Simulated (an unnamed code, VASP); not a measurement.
# Cross-check of GaN between VASP and the unnamed code, part 2 of 2

Aim: how closely do two programs agree when they are given the same cell, functional and k mesh? The cell is taken from a series of runs on this material, whose earlier steps may have relaxed, scaled, displaced or heated it; both programs get it as it stands.

VASP 6.6.1 and the unnamed code.

So far: The structure; VASP: dielectric response, PBEsol.

### Step 3. The unnamed code: dielectric response, PBEsol

Level of this step: the unnamed code beside VASP: Kohn-Sham DFT, plane waves, PBEsol (unnamed code).

The unnamed code runs on its PAW soft_1 files.

The same cell, functional and mesh now go to the unnamed code, which takes its cutoff from its data sets.

Input file input.yaml:

```yaml
crystal:
  lattice:
    - [0.0, 2.2535006075, 2.2535006075]
    - [2.2535006075, 0.0, 2.2535006075]
    - [2.2535006075, 2.2535006075, 0.0]
  atoms:
    - { symbol: Ga, position: [0.0, 0.0, 0.0] }
    - { symbol: "N", position: [0.75, 0.75, 0.75] }
kpoints:
  mp_grid: { grid: [9, 9, 9] }
scf:
  occupations: { method: fixed }
hamiltonian:
  xc: pbesol
  pseudopotentials: { kind: paw, paw: { folder: soft_1 }, xc_functional: pbe }
dielectric: {}
```

Run with:

```console
dft run input.yaml --threads 4 --pin off --max-ram 8192MiB --backend cpu --events-out ev --progress --plain --runs-dir out
```

Numbers of over 12 decimals in the logs are rounded to 6 here.

The program printed:

```text
Engine: dft, aarch64-unknown-linux-gnu
Pseudopotentials: kind: paw
Pseudopotential: Ga, paw, valence charge 13, recommended cutoff 420 eV (normal), soft_1/Ga.paw
Pseudopotential: N, paw, valence charge 5, recommended cutoff 420 eV (normal), soft_1/N.paw
Functional definition: PBEsol
  exchange = pbesol_x
  correlation = pbesol_c
Crystal: 2 atoms, lattice volume = 22.888 Å³
Basis set: ecut = 420 eV, 459 PW (Γ), exchange–correlation on 48×48×48 points (8 copies of the dense FFT grid, shifted against one another)
Bands: 13, of which v1, the nominal top of the filled ones, is band 9 counted from 1 (8 counted from 0)
Symmetry: 24 space group operations
k-points: 125 of 729 (irreducible under 4 space group operations, time reversal used)
Non-local potential: Ga, projectors of the file, l = 0: 2, l = 1: 2, l = 2: 3, l = 3: 1
Non-local potential: N, projectors of the file, l = 0: 2, l = 1: 2, l = 2: 1
PAW form: soft (Blöchl's): semilocal exchange-correlation on the pseudo side does not see the compensation charge
PAW frozen core: Ga, regenerated for the run's functional, and the local potential with it (the file was generated under x = pbe(κ = 0.804, μ = 0.219515), c = pbe(β = 0.066725))
PAW frozen core: N, regenerated for the run's functional, and the local potential with it (the file was generated under x = pbe(κ = 0.804, μ = 0.219515), c = pbe(β = 0.066725))
PAW one-centre angular grid: Ga, 590 points (default); XC on 64 Gauss nodes
PAW one-centre angular grid: N, 110 points (default); XC on 64 Gauss nodes
Initial density: superposition of atomic densities (chi_scale 0.1, normalization cell, long waves kept (reshape's long-wave potential 0.00 eV rms))
Initial wavefunctions: pseudopotential atomic-orbital guess
Functional: x = pbesol(κ = 0.804, μ = 0.123457), c = pbesol(β = 0.046)
SCF iter   1: F=—  HF=-4123.401424 eV  |F-HF|=—  |Δ(HF+E_count)|=         —  Δρ=1.03e-1  dr2=2.06e0  ethr=3.10e-3  ⟨swp⟩=4.0  Hψ=7163  notcnv=0  defer=188
preconditioner: auto → none  [insulator: Δε(μ)=2.466 eV  Ē_g=19.016 eV  n_scr=8 (ndim 8)  ℏωp=32.9 eV  f_vac=0.000  ε∞_Penn≈4.0]
SCF iter   2: F=—  HF=-4122.946383 eV  |F-HF|=—  |Δ(HF+E_count)|=   4.55e-1  Δρ=5.69e-2  dr2=4.41e-1  ethr=3.10e-3  ⟨swp⟩=2.1  Hψ=3808  notcnv=0  defer=61
SCF iter   3: F=—  HF=-4122.845444 eV  |F-HF|=—  |Δ(HF+E_count)|=   1.01e-1  Δρ=1.91e-2  dr2=4.21e-2  ethr=2.45e-3  ⟨swp⟩=2.0  Hψ=2277  notcnv=0  defer=248
SCF iter   4: F=—  HF=-4122.840179 eV  |F-HF|=—  |Δ(HF+E_count)|=   5.27e-3  Δρ=7.96e-3  dr2=6.29e-3  ethr=2.34e-4  ⟨swp⟩=2.1  Hψ=3135  notcnv=0  defer=248
SCF iter   5: F=—  HF=-4122.837646 eV  |F-HF|=—  |Δ(HF+E_count)|=   2.53e-3  Δρ=9.15e-4  dr2=7.41e-5  ethr=3.49e-5  ⟨swp⟩=2.0  Hψ=2887  notcnv=0  defer=248
SCF iter   6: F=—  HF=-4122.837654 eV  |F-HF|=—  |Δ(HF+E_count)|=   8.29e-6  Δρ=1.75e-4  dr2=3.84e-6  ethr=4.11e-7  ⟨swp⟩=2.0  Hψ=2783  notcnv=0  defer=140
SCF iter   7: F=—  HF=-4122.837654 eV  |F-HF|=—  |Δ(HF+E_count)|=   7.64e-7  Δρ=1.38e-5  dr2=2.25e-8  ethr=2.13e-8  ⟨swp⟩=2.2  Hψ=2165  notcnv=0
SCF iter   8: F=—  HF=-4122.837654 eV  |F-HF|=—  |Δ(HF+E_count)|=   4.44e-7  Δρ=7.62e-7  dr2=8.28e-11  ethr=1.00e-12  ⟨swp⟩=1.6  Hψ=4976  notcnv=0
SCF iter   9: F=-4122.837654 eV  HF=-4122.837654 eV  |F-HF|=9.09e-13  |Δ(HF+E_count)|=  2.36e-11  Δρ=3.72e-8  dr2=2.43e-13  ethr=1.00e-12  ⟨swp⟩=1.2  Hψ=4515  notcnv=0
SCF 1 converged in 9 iterations: F = -4122.837654 eV  dr2 = 2.43e-13
  greatest PAW one-centre occupation: 0.995 electrons in one spin orbital (limit 2), on the Ga atom at site 0 (counted from 0), in its partial waves of l = 2
NSCF: frozen V_eff on 6 k-points
DFPT response loops at Γ: preconditioner auto → none (the input reference at scf.mixing.eps_inf says where Resta's filter doesn't serve); β = 0.50; Broyden in place of MSR1
── the response to a field inside a basis, on 10×10×10 k-points: an SCF that follows is theirs, and a resumed run solves both again ──
Bands: 10, of which v1, the nominal top of the filled ones, is band 9 counted from 1 (8 counted from 0)
k-points: 110 of 1000 (irreducible under 6 space group operations, time reversal used)
Initial density: handed on by an earlier stage of this run
Initial wavefunctions: pseudopotential atomic-orbital guess (no wavefunctions were taken with the density)
Eigensolver: Dense (110 Hₖ)
SCF iter   1: F=—  HF=-4122.838996 eV  |F-HF|=—  |Δ(HF+E_count)|=         —  Δρ=3.93e-4  dr2=8.66e-6  ethr=1.00e-1
preconditioner: auto → none  [insulator: Δε(μ)=1.996 eV  Ē_g=15.153 eV  n_scr=8 (ndim 8)  ℏωp=32.9 eV  f_vac=0.000  ε∞_Penn≈5.7]
SCF iter   2: F=—  HF=-4122.838996 eV  |F-HF|=—  |Δ(HF+E_count)|=   4.00e-8  Δρ=2.51e-4  dr2=4.80e-6  ethr=4.81e-8
SCF iter   3: F=—  HF=-4122.838998 eV  |F-HF|=—  |Δ(HF+E_count)|=   1.70e-6  Δρ=7.49e-5  dr2=1.18e-6  ethr=2.67e-8
SCF iter   4: F=-4122.838997 eV  HF=-4122.838997 eV  |F-HF|=2.91e-8  |Δ(HF+E_count)|=   9.14e-7  Δρ=1.66e-5  dr2=4.46e-8  ethr=6.57e-9
SCF 1 converged in 4 iterations: F = -4122.838997 eV  dr2 = 4.46e-8
DFPT response loops at Γ: mixed as the last ones told, above
SCF converged after 9 iterations
Free energy (F): -4122.837654 eV
Harris-Foulkes:  -4122.837654 eV  (|F-HF|=9.09e-13)
Internal energy: -4122.837654 eV  (E = F + TS)
E sigma→0 (E₀):  -4122.837654 eV
Fermi energy:    9.497675 eV
--- Per-component energies (eV) ---
  E_band       = -8.381305
  E_kinetic    = 240.213689
  E_local      = -1414.313375  (includes V_loc(G=0)·N_el)
  E_nonlocal   = -53.836804
  E_hartree    = 892.912205
  E_xc         = -121.244688
  E_vxc        = -130.566324  (∫ρ·V_xc dr)
  E_paw        = -2080.025587  (= ΣΔE_a)
  E_vpaw       = -435.703688  (= ΣTr[D̂ρ^β])
  E_aug_tail   = 0.000782  (compensation charges beyond the density's cutoff)
  E_ewald      = -1587.434954
  E_core_change = 0.891078  (= ΣΔE_core)
  E_smearing   = -0.000000  (= −TS)
  E_closure    = 0.000000  (closes the sum)
  Σ components = -4122.837654   (vs F -4122.837654, Δ=0.00e0)
--- Band table (eV; the first three rows and the last of 125) ---
  k-point 0: bands = [... 5 lower, -3.6595, 9.4977, 9.4977, 9.4977, 11.1648, 19.7063, 19.7063, 19.7063]
  k-point 1: bands = [... 5 lower, -3.6610, 8.1966, 9.3663, 9.3663, 12.1599, 19.1082, 19.9038, 19.9038]
  k-point 2: bands = [... 5 lower, -3.6580, 6.1403, 9.0568, 9.0568, 13.2915, 18.2932, 20.1599, 20.1599]
  k-point 124: bands = [... 5 lower, -2.2708, 3.8535, 5.8183, 7.7486, 16.1703, 16.6892, 18.8530, 21.4205]
--- Dielectric response (ions clamped): 3 representative field directions + reference, inside a basis on a mesh of 1000 k-points (Σ response iterations 15) ---
  ε∞ (high-frequency dielectric tensor):
        6.040014     0.000000    -0.000000
        0.000000     6.040014     0.000000
       -0.000000     0.000000     6.040014
  Born effective charges Z* (e; rows j = field, columns β = displacement):
    site 0:
         2.66090   -0.00000   -0.00000
         0.00000    2.66090    0.00000
         0.00000    0.00000    2.66090
    site 1:
        -2.66090    0.00000    0.00000
        -0.00000   -2.66090   -0.00000
        -0.00000   -0.00000   -2.66090
  Z* charge neutrality: 2.854e-5 e pre-enforcement
  solved inside a basis spanned on kpoints, on 10×10×10 k-points, its susceptibility summed on 14×14×14: ε∞ is read to err by 1.8e-2, Z* by 1.4e-2 e (field_mesh: kpoints solves on kpoints); Z* is corrected for what the basis lacks
```

Wall time 11 s (4 threads of Arm Neoverse V1, shared host); peak memory 0.43 GiB.

The column dr2 measures how far the density is from self-consistency, as an energy; F and HF (Harris–Foulkes) agree once it is small.

### Step 4. Side by side

Known differences besides the potentials themselves: fixed occupations in the unnamed code, narrow Gaussian smearing in VASP; VASP's response is taken on the typed mesh, the unnamed code refines its own for the field response alone; the cutoff is 420 eV in the unnamed code and 520 eV in VASP; the unnamed code makes its cores anew for this functional, VASP keeps those of its PBE data sets; VASP's log repeats an internal error in its field response. Total energies have different zeros and are not compared.

Compared:

```tsv
quantity	unnamed code	VASP	difference
ε∞ xx	6.04	6.16	-1.89 %
ε∞ yy	6.04	6.16	-1.89 %
ε∞ zz	6.04	6.16	-1.89 %
```

### Step 5. What came out

```
difference in ε∞ xx (dielectric response, PBEsol) : -1.9 %
```

In words: The difference in ε∞ xx is -1.9 % (dielectric response, PBEsol), within the 5 % picked in this series as the mark of a large difference. How closely two codes agree says nothing of how well the functional describes the real material.

[Lines on the potential files, build, host, timing and source positions are cut from VASP's logs without a mark.]

[Logs are printed without paths, hosts, clocks, repeated set-up lines and the standing remarks that a program may print on its own settings, such as how far it seeks lower states.]

[Hosts, paths, dates, database ids (printed as entryN), source tags and the programs' standing remarks are cut or masked in the printed files.]

[VASP runs that did not converge can be left out without a line of their own.]
